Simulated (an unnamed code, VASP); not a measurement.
# CaS (Oldhamite): VASP beside the unnamed code

Aim: how closely do two programs agree when they are given the same cell, functional and k mesh?

Method: plane waves, with VASP 6.6.1 beside it; single point at PBE and dielectric response at PBE, in the unnamed code.

The database entry behind the starting cell differs from later determinations by our own check (0.1 to 0.3 % short, probably kX units), so it need not match the best structure at ambient conditions.

### 1. The starting structure

Symmetry: Fm-3m, No. 225, cubic system. Conventional cell: a = 5.686 Å, b = 5.686 Å, c = 5.686 Å, α = 90.00°, β = 90.00°, γ = 90.00°. Nearest to Ca lie 6 S at 2.84 Å. S has 6 Ca at 2.84 Å nearest. Farther neighbours and most contacts between anions are not listed.

Coordinates:

```cif
data_structure
_symmetry_space_group_name_H-M 'P 1'
_symmetry_Int_Tables_number 1
_cell_length_a 4.0206
_cell_length_b 4.0206
_cell_length_c 4.0206
_cell_angle_alpha 60.000
_cell_angle_beta 60.000
_cell_angle_gamma 60.000
_cell_volume 45.96
loop_
_atom_site_label
_atom_site_type_symbol
_atom_site_fract_x
_atom_site_fract_y
_atom_site_fract_z
_atom_site_occupancy
Ca1 Ca 0.00000 0.00000 0.00000 1
S2 S 0.50000 0.50000 0.50000 1
```

### 2. The unnamed code: single point, PBE

The unnamed code runs on its default PAW (the set named soft_2) files.

A single point gives forces, pressure and levels at one fixed geometry, so differences don't come from the geometry; what else differs is listed under the comparison.

The input, input.yaml:

```yaml
crystal:
  lattice:
    - [0.0, 2.843, 2.843]
    - [2.843, 0.0, 2.843]
    - [2.843, 2.843, 0.0]
  atoms:
    - { symbol: Ca, position: [0.0, 0.0, 0.0] }
    - { symbol: S, position: [0.5, 0.5, 0.5] }
hamiltonian:
  xc: pbe
  pseudopotentials: { kind: paw }
kpoints:
  mp_grid: { grid: [7, 7, 7] }
scf:
  occupations: { method: gaussian, width: 0.05 }
  n_extra_bands: 4
output:
  forces: true
  stress: true
  eigenvalues: true
```

Run with:

```sh
dft run input.yaml --threads 2 --pin off --max-ram 4608MiB --backend cpu --events-out ev --progress --plain --runs-dir out
```

Numbers of over 12 decimals in the logs are rounded to 6 here.

Output:

```text
scf.n_extra_bands = 4 over 8 filled bands (N_el = 16.0): the run solves 12 bands
Engine: dft, x86_64-unknown-linux-gnu
Pseudopotentials: kind: paw
Pseudopotential: Ca, paw, valence charge 10, recommended cutoff 420 eV (normal), Ca.paw
Pseudopotential: S, paw, valence charge 6, recommended cutoff 420 eV (normal), S.paw
Functional definition: PBE
  parameter kappa = 0.804
  parameter beta = 0.066725
  exchange = pbe_x(kappa = kappa, mu = beta*pi^2/3)
  correlation = pbe_c(beta = beta)
Crystal: 2 atoms, lattice volume = 45.958 Å³
Basis set: ecut = 420 eV, 893 PW (Γ), exchange–correlation on 54×54×54 points (8 copies of the dense FFT grid, shifted against one another)
Bands: 12, of which v1, the nominal top of the filled ones, is band 8 counted from 1 (7 counted from 0)
Symmetry: 48 space group operations
Space group: Fm-3m (ITA 225), of the structure as read, at distance tolerance 3.6e-5 Å
k-points: 20 of 343
Non-local potential: Ca, projectors of the file, l = 0: 3, l = 1: 2, l = 2: 2
Non-local potential: S, projectors of the file, l = 0: 2, l = 1: 2, l = 2: 2
PAW form: soft (Blöchl's): semilocal exchange-correlation on the pseudo side does not see the compensation charge
PAW one-centre angular grid: Ca, 110 points (default); XC on 64 Gauss nodes
PAW one-centre angular grid: S, 110 points (default); XC on 64 Gauss nodes
Initial density: superposition of atomic densities (neutral atoms: chi_scale 0, normalization atom), corrected by the library's trained network
Initial wavefunctions: pseudopotential atomic-orbital guess
Functional: x = pbe(κ = 0.804, μ = 0.219515), c = pbe(β = 0.066725)
SCF iter   1: F=—  HF=-2723.260550 eV  |F-HF|=—  |Δ(HF+E_count)|=         —  Δρ=3.56e-4  dr2=3.37e-5  ethr=1.77e-3  ⟨swp⟩=6.8  Hψ=1651  notcnv=0
preconditioner: auto → none  [insulator: Δε(μ)=2.413 eV  Ē_g=16.329 eV  σ=0.050 eV  W_gap=1.00  n_scr=14 (ndim 8)  ℏωp=20.5 eV  f_vac=0.000  D(μ)=0.00/eV (n_scr^D=0)  ε∞_Penn≈2.6]
SCF iter   2: F=—  HF=-2723.260428 eV  |F-HF|=—  |Δ(HF+E_count)|=   1.22e-4  Δρ=3.26e-4  dr2=7.97e-5  ethr=2.11e-7  ⟨swp⟩=3.0  Hψ=622  notcnv=0
SCF iter   3: F=—  HF=-2723.260420 eV  |F-HF|=—  |Δ(HF+E_count)|=   7.75e-6  Δρ=1.03e-4  dr2=2.93e-6  ethr=2.11e-7  ⟨swp⟩=2.7  Hψ=383  notcnv=0
SCF iter   4: F=—  HF=-2723.260435 eV  |F-HF|=—  |Δ(HF+E_count)|=   1.50e-5  Δρ=4.91e-5  dr2=1.27e-6  ethr=1.83e-8  ⟨swp⟩=2.0  Hψ=383  notcnv=0
SCF iter   5: F=—  HF=-2723.260436 eV  |F-HF|=—  |Δ(HF+E_count)|=   9.37e-7  Δρ=2.09e-5  dr2=3.02e-7  ethr=7.96e-9  ⟨swp⟩=2.2  Hψ=329  notcnv=0
SCF iter   6: F=-2723.260436 eV  HF=-2723.260436 eV  |F-HF|=3.60e-8  |Δ(HF+E_count)|=   3.57e-9  Δρ=7.60e-6  dr2=4.40e-8  ethr=6.25e-10  ⟨swp⟩=4.0  Hψ=719  notcnv=0
SCF 1 converged in 6 iterations: F = -2723.260436 eV  dr2 = 4.40e-8
  greatest PAW one-centre occupation: 0.995 electrons in one spin orbital (limit 2), on the Ca atom at site 0 (counted from 0), in its partial waves of l = 0
SCF converged after 6 iterations
Free energy (F): -2723.260436 eV
Harris-Foulkes:  -2723.260436 eV  (|F-HF|=3.60e-8)
Internal energy: -2723.260436 eV  (E = F + TS)
E sigma→0 (E₀):  -2723.260436 eV
Fermi energy:    7.226630 eV
--- Per-component energies (eV) ---
  E_band       = -133.792104
  E_kinetic    = 386.705556
  E_local      = -821.692341  (includes V_loc(G=0)·N_el)
  E_nonlocal   = 91.688788
  E_hartree    = 269.948406
  E_xc         = -236.100026
  E_vxc        = -260.926919  (∫ρ·V_xc dr)
  E_paw        = -1458.676724  (= ΣΔE_a)
  E_vpaw       = -69.465996  (= ΣTr[D̂ρ^β])
  E_aug_tail   = -0.000004  (compensation charges beyond the density's cutoff)
  E_ewald      = -955.134092
  E_smearing   = -0.000000  (= −TS)
  E_closure    = -0.000000  (closes the sum)
  Σ components = -2723.260436   (vs F -2723.260436, Δ=0.00e0)
--- Forces (eV/Å), atoms counted from 1 ---
  atom   1  Ca    -0.00000000     0.00000000    -0.00000000
  atom   2  S      0.00000000     0.00000000     0.00000000
  max |Σ_I F_I| component: 4.08e-30 eV/Å
--- Stress (GPa, compression-positive) ---
        0.796925      -0.000000       0.000000
        0.000000       0.796925       0.000000
        0.000000      -0.000000       0.796925
  P = ⅓ Tr σ = 0.7969 GPa (7.969 kbar)
--- Band table (eV; the first three rows and the last of 20) ---
  k-point 0: bands = [... 4 lower, -5.3173, 6.0180, 6.0180, 6.0180, 10.1815, 10.1815, 10.1815, 10.2022]
  k-point 1: bands = [... 4 lower, -5.1774, 5.1957, 5.7329, 5.7329, 10.1850, 10.4752, 10.4752, 11.1619]
  k-point 2: bands = [... 4 lower, -4.8424, 3.8821, 5.2271, 5.2271, 10.3966, 11.2044, 11.2044, 12.5425]
  k-point 19: bands = [... 4 lower, -4.5685, 4.0559, 4.1334, 4.7290, 10.4251, 11.3768, 12.2120, 12.5517]
```

Run time: 0.36 s. Hardware: 2 threads of AMD EPYC 9R14 (Zen 4), shared host; peak memory 0.34 GiB.

Reading the cycles: dr2 is the Hartree energy of the density residual (eV), the measure of convergence; HF is the Harris–Foulkes estimate of the energy, which meets the free energy F at convergence.

The run ends at a pressure of 0.80 GPa.

### 3. VASP: single point, PBE

The same cell, functional, mesh and smearing now go to VASP, with its own data sets and cutoff.

Lines of VASP's logs that name or quote its potential files are left out.

The input, INCAR:

```
SYSTEM = CaS
PREC = Accurate
ENCUT = 400
EDIFF = 1E-07
NELM = 100
ISMEAR = 0
SIGMA = 0.05
LREAL = .FALSE.
ALGO = Normal
GGA = PE
NBANDS = 14
LORBIT = 11
LWAVE = .FALSE.
LCHARG = .FALSE.
KPAR = 4
```

The input, POSCAR:

```
CaS
1.0
    0.0000000000      2.8430000000      2.8430000000
    2.8430000000      0.0000000000      2.8430000000
    2.8430000000      2.8430000000      0.0000000000
Ca S
1 1
Direct
    0.0000000000      0.0000000000      0.0000000000
    0.5000000000      0.5000000000      0.5000000000
```

The input, KPOINTS:

```
Automatic mesh
0
Gamma
7 7 7
0 0 0
```

The projector-augmented-wave data sets are Ca_sv and S (PBE family, release 64).

Run with:

```sh
mpirun -np 4 vasp_std
```

Output:

```text
[banner, memory and clock lines left out]
running    4 mpi-ranks, on    1 nodes
 distrk:  each k-point on    1 cores,    4 groups
 distr:  one band on    1 cores,    1 groups

 POSCAR found type information on POSCAR CaS
 POSCAR found :  2 types and       2 ions
 LDA part: xc-table for (Slater+PW92), standard interpolation
 POSCAR, INCAR and KPOINTS ok, starting setup
 FFT: planning ... GRIDC
 FFT: planning ... GRID_SOFT
 FFT: planning ... GRID
 WAVECAR not read
 entering main loop
       N       E                     dE             d eps       ncg     rms          rms(c)
DAV:   1     0.927931500538E+02    0.92793E+02   -0.67211E+03   560   0.887E+02
DAV:   2    -0.633449153824E+01   -0.99128E+02   -0.94694E+02   698   0.236E+02
DAV:   3    -0.103981875635E+02   -0.40637E+01   -0.40222E+01   744   0.471E+01
DAV:   4    -0.106156372968E+02   -0.21745E+00   -0.21735E+00   800   0.936E+00
DAV:   5    -0.106179713857E+02   -0.23341E-02   -0.23340E-02   724   0.112E+00    0.506E+00
DAV:   6    -0.103631213698E+02    0.25485E+00   -0.47551E-01   656   0.346E+00    0.341E+00
DAV:   7    -0.103556531322E+02    0.74682E-02   -0.11582E-01   742   0.210E+00    0.179E+00
DAV:   8    -0.103621650822E+02   -0.65120E-02   -0.19044E-02   620   0.119E+00    0.233E-01
DAV:   9    -0.103619048219E+02    0.26026E-03   -0.11567E-03   730   0.315E-01    0.828E-02
DAV:  10    -0.103621499002E+02   -0.24508E-03   -0.32356E-04   734   0.134E-01    0.263E-02
DAV:  11    -0.103621901519E+02   -0.40252E-04   -0.83433E-05   620   0.809E-02    0.225E-02
DAV:  12    -0.103621897365E+02    0.41539E-06   -0.39359E-06   770   0.137E-02    0.733E-03
DAV:  13    -0.103621895489E+02    0.18756E-06   -0.69245E-07   686   0.593E-03    0.853E-04
DAV:  14    -0.103621894667E+02    0.82230E-07   -0.18829E-08   334   0.126E-03
   1 F= -.10362189E+02 E0= -.10362189E+02  d E =-.146440E-12
```

Hardware: 4 MPI ranks of Intel Xeon 6975P-C (Granite Rapids), shared host.

Parts of OUTCAR (step 3):

```text
ion  position               nearest neighbor table
   1  0.000  0.000  0.000-   2 2.84   2 2.84   2 2.84   2 2.84   2 2.84   2 2.84
   2  0.500  0.500  0.500-   1 2.84   1 2.84   1 2.84   1 2.84   1 2.84   1 2.84

  LATTYP: Found a face centered cubic cell.
 ALAT       =     5.6860000000

 Subroutine GETGRP returns: Found 48 space group operations
 (whereof 48 operations were pure point group operations)

The static configuration has the point symmetry O_h .

 Found     20 irreducible k-points:

   k-points           NKPTS =     20   k-points in BZ     NKDIM =     20   number of bands    NBANDS=     14

   dimension x,y,z NGX =    28 NGY =   28 NGZ =   28
   dimension x,y,z NGXF=    56 NGYF=   56 NGZF=   56

   ENCUT  =  400.0 eV  29.40 Ry    5.42 a.u.   6.56  6.56  6.56*2*pi/ulx,y,z

   NELECT =      16.0000    total number of electrons

 k-points in reciprocal lattice and weights: Automatic mesh
   0.00000000  0.00000000  0.00000000       0.003
   0.14285714  0.00000000  0.00000000       0.023
   0.28571429  0.00000000  0.00000000       0.023
   0.42857143  0.00000000  0.00000000       0.023
   0.14285714  0.14285714  0.00000000       0.017
   0.28571429  0.14285714  0.00000000       0.070
   0.42857143  0.14285714  0.00000000       0.070
  -0.42857143  0.14285714  0.00000000       0.070
  -0.28571429  0.14285714  0.00000000       0.070
[...]
-0.42857143  0.42857143  0.14285714       0.070
  -0.28571429  0.42857143  0.14285714       0.070

 average (electrostatic) potential at core
       1 -45.2735       2 -86.7574

 E-fermi :   2.9933

 k-point     1 :       0.0000    0.0000    0.0000
  band No.  band energies     occupation
    ...
      4     -17.3995      2.00000
      5      -8.5793      2.00000
      6       2.7628      2.00000
      7       2.7628      2.00000
      8       2.7628      2.00000
      9       6.9258      0.00000
     10       6.9258      0.00000
     11       6.9258      0.00000
     12       6.9387      0.00000
     13       7.5253      0.00000
    ...

 k-point     2 :       0.1429    0.0000    0.0000
  band No.  band energies     occupation
    ...
      4     -17.4020      2.00000
      5      -8.4385      2.00000
      6       1.9385      2.00000
      7       2.4761      2.00000
      8       2.4761      2.00000
      9       6.9286      0.00000
     10       7.2206      0.00000
     11       7.2206      0.00000
     12       7.9003      0.00000
     13       8.0553      0.00000
    ...

 k-point     3 :       0.2857    0.0000    0.0000
  band No.  band energies     occupation
    ...
      4     -17.4077      2.00000
      5      -8.1017      2.00000
      6       0.6226      2.00000
      7       1.9678      2.00000
      8       1.9678      2.00000
      9       7.1419      0.00000
     10       7.9521      0.00000
     11       7.9521      0.00000
     12       9.2993      0.00000
     13       9.2993      0.00000
    ...

  Total        0.2777127      0.2777127      0.2777127     -0.0000000      0.0000000      0.0000000
  in kB        9.6815705      9.6815705      9.6815705     -0.0000000      0.0000000      0.0000000
  external PRESSURE =       9.6815705 kB  Pullay stress =       0.0000000 kB

  energy-cutoff  :      400.00
  volume of cell :       45.96
      direct lattice vectors                 reciprocal lattice vectors
     0.000000000  2.843000000  2.843000000    -0.175870559  0.175870559  0.175870559
     2.843000000  0.000000000  2.843000000     0.175870559 -0.175870559  0.175870559
     2.843000000  2.843000000  0.000000000     0.175870559  0.175870559 -0.175870559

 POSITION                                       TOTAL-FORCE (eV/Angst)
 -----------------------------------------------------------------------------------
      0.00000      0.00000      0.00000        -0.000000     -0.000000     -0.000000
      2.84300      2.84300      2.84300         0.000000      0.000000      0.000000
 -----------------------------------------------------------------------------------
    total drift:                                0.000000      0.000000      0.000000

  FREE ENERGIE OF THE ION-ELECTRON SYSTEM (eV)
  ---------------------------------------------------
  free  energy   TOTEN  =       -10.3621894667 eV

  energy  without entropy=      -10.3621894667  energy(sigma->0) =      -10.36218947

 total charge
# of ion       s       p       d       tot
------------------------------------------
    1        2.032   5.858   0.244   8.133
    2        1.314   2.476   0.000   3.790
--------------------------------------------------
tot          3.346   8.334   0.244  11.924

[... 3 further parts left out ...]
```

The run ends at a pressure of 0.97 GPa.

### 4. Differences

Known differences besides the potentials themselves: the cutoff is 420 eV in the unnamed code and 400 eV in VASP; VASP leaves aspherical gradient terms in its spheres out (LASPH is not set), the unnamed code keeps them. Total energies have different zeros and are not compared.

Compared:

```tsv
quantity	unnamed code	VASP	difference
pressure (GPa)	0.80	0.97	-0.17
gap on the k mesh (eV)	2.418	2.412	+0.006
```

A gap on the mesh is an upper bound, since the band edges may lie between its points.

### 5. The unnamed code: dielectric response, PBE

The response to a field tests empty states and converges slowly with the mesh.

input.yaml, the sections that differ from step 2:

```yaml
kpoints:
  mp_grid: { grid: [11, 11, 11] }
scf:
  occupations: { method: fixed }
dielectric:
  method: response
# crystal, hamiltonian: as in step 2
# output: removed
```

Run with:

```sh
dft run input.yaml --threads 2 --pin off --max-ram 4608MiB --backend cpu --events-out ev --progress --plain --runs-dir out
```

Output:

```text
[...]
Crystal: 2 atoms, lattice volume = 45.958 Å³
Basis set: ecut = 420 eV, 893 PW (Γ), exchange–correlation on 54×54×54 points (8 copies of the dense FFT grid, shifted against one another)
Bands: 12, of which v1, the nominal top of the filled ones, is band 8 counted from 1 (7 counted from 0)
[... 1 set-up line as in the run before ...]
k-points: 126 of 1331 (irreducible under 8 space group operations, time reversal used)
[...]
Born effective charges Z* (e; rows j = field, columns β = displacement):
    site 0:
         2.36191    0.00000   -0.00000
        -0.00000    2.36191   -0.00000
         0.00000    0.00000    2.36191
    site 1:
        -2.36191   -0.00000    0.00000
         0.00000   -2.36191    0.00000
         0.00000   -0.00000   -2.36191
  Z* charge neutrality: 7.025e-6 e pre-enforcement
  k-mesh period / interband length: 44.2 Å / 2.00 Å = 22.13 at k = (0.0000, 0.0000, 0.0000), direct gap 4.163 eV — 14 or more, which is no proof of convergence
[key lines of the parts left out:]
SCF converged after 8 iterations
Free energy (F): -2723.260570 eV
Fermi energy:    6.017944 eV
```

It took 5.7 s on 2 threads; peak memory 0.53 GiB.

### 6. VASP: dielectric response, PBE

The same cell, functional and mesh now go to VASP, with its own data sets and cutoff.

The input, INCAR:

```
SYSTEM = CaS
PREC = Accurate
ENCUT = 400
EDIFF = 1E-08
NELM = 100
ISMEAR = 0
SIGMA = 0.01
LREAL = .FALSE.
ALGO = Normal
GGA = PE
NBANDS = 14
LWAVE = .FALSE.
LCHARG = .FALSE.
KPAR = 4
LEPSILON = .TRUE.
```

POSCAR is that of step 3.

The input, KPOINTS:

```
Automatic mesh
0
Gamma
11 11 11
0 0 0
```

Run with:

```sh
mpirun -np 4 vasp_std
```

Output:

```text
[... set-up lines as in an earlier step ...]
 entering main loop
       N       E                     dE             d eps       ncg     rms          rms(c)
DAV:   1     0.980428074161E+02    0.98043E+02   -0.66934E+03  1568   0.880E+02
DAV:   2    -0.624913134675E+01   -0.10429E+03   -0.99203E+02  1898   0.240E+02
DAV:   3    -0.104035461617E+02   -0.41544E+01   -0.41211E+01  2124   0.469E+01
DAV:   4    -0.106162452902E+02   -0.21270E+00   -0.21258E+00  2272   0.921E+00
[...]
DAV:  14    -0.103622973621E+02    0.60851E-07   -0.16027E-08  1806   0.114E-03    0.128E-03
DAV:  15    -0.103622974136E+02   -0.51478E-07   -0.72403E-09  1018   0.684E-04    0.901E-05
DAV:  16    -0.103622974138E+02   -0.21555E-09   -0.10257E-09   832   0.249E-04
   1 F= -.10362297E+02 E0= -.10362297E+02  d E =-.166238-130
 Linear response reoptimize wavefunctions to high precision
DAV:   1    -0.103622974128E+02    0.97293E-09   -0.18557E-10   976   0.905E-05
DAV:   2    -0.103622974127E+02    0.79353E-10   -0.73525E-11   820   0.449E-05
 Linear response G [H, r] |phi>, progress :
  Direction:   1
[...]
RMM:  16    -0.568882353411E+00    0.14864E-06   -0.69612E-07  6069   0.815E-05    0.153E-05
RMM:  17    -0.568882453417E+00   -0.10001E-06   -0.29455E-07  4770   0.543E-05    0.343E-06
 change of polarisation eV/A/(eV/A) component  2 :     0.146     1.021     0.002
 dielectric tensor                  component  2 :     0.574     5.021     0.009
 Linear response to external field, progress :
  Direction:   3
       N       E                     dE             d eps       ncg     rms          rms(c)
RMM:   1    -0.539790980890E+00   -0.53979E+00   -0.19329E+00  7994   0.492E+00
RMM:   2    -0.565232464709E+00   -0.25441E-01   -0.84057E-02  6789   0.115E+00    0.151E+00
RMM:   3    -0.523164058580E+00    0.42068E-01   -0.10466E-01  7021   0.151E+00    0.761E-01
RMM:   4    -0.543891382235E+00   -0.20727E-01   -0.53042E-02  7551   0.112E+00    0.252E-01
[...]
RMM:  15    -0.568882542905E+00   -0.32767E-06   -0.15466E-06  7893   0.171E-04    0.258E-05
RMM:  16    -0.568882362078E+00    0.18083E-06   -0.67266E-07  6212   0.846E-05    0.149E-05
RMM:  17    -0.568882448639E+00   -0.86561E-07   -0.28543E-07  4802   0.546E-05    0.342E-06
 change of polarisation eV/A/(eV/A) component  3 :     0.026     0.122     1.021
 dielectric tensor                  component  3 :     0.102     0.481     5.021
 Born effective charges drift removed
```

OUTCAR, selected parts (step 6):

```text
  Total        0.2772975      0.2772975      0.2772975      0.0000000      0.0000000      0.0000000
  in kB        9.6670953      9.6670953      9.6670953      0.0000000      0.0000000      0.0000000
  external PRESSURE =       9.6670953 kB  Pullay stress =       0.0000000 kB

 POSITION                                       TOTAL-FORCE (eV/Angst)
 -----------------------------------------------------------------------------------
      0.00000      0.00000      0.00000         0.000000      0.000000     -0.000000
      2.84300      2.84300      2.84300         0.000000      0.000000      0.000000
 -----------------------------------------------------------------------------------
    total drift:                                0.000000      0.000000      0.000000

 MACROSCOPIC STATIC DIELECTRIC TENSOR (including local field effects in DFT)
 ------------------------------------------------------
           5.021053    -0.000000    -0.000000
          -0.000000     5.021053     0.000000
           0.000000     0.000000     5.021053
 ------------------------------------------------------

[... 1 part as in an earlier step ...]

[... 1 further part left out ...]
```

Energies printed during the response cycles are not total energies of the cell.

### 7. Differences

The two programs side by side:

```tsv
quantity	unnamed code	VASP	difference
ε∞ xx	5.02	5.02	-0.10 %
ε∞ yy	5.02	5.02	-0.10 %
ε∞ zz	5.02	5.02	-0.10 %
Born charge of Ca1 (mean of the diagonal) (e)	2.36	2.36	0.00
Born charge of S2 (mean of the diagonal) (e)	-2.36	-2.36	0.00
```

### 8. What came out

| Property | Result |
| --- | --- |
| difference in gap on the k mesh (single point, PBE) | 0.0061 eV |
| difference in ε∞ xx (dielectric response, PBE) | -0.10 % |

The difference in gap on the k mesh is 0.0061 eV (single point, PBE), within the 0.08 eV picked in this series as the mark of a large difference. How closely two codes agree says nothing of how well the functional describes the real material.

[Lines on the potential files, build, host, timing and source positions are cut from VASP's logs without a mark.]

[Logs are printed without paths, hosts, clocks, repeated set-up lines and the standing remarks that a program may print on its own settings, such as how far it seeks lower states.]

[Hosts, paths, dates, database ids (printed as entryN), source tags and the programs' standing remarks are cut or masked in the printed files.]
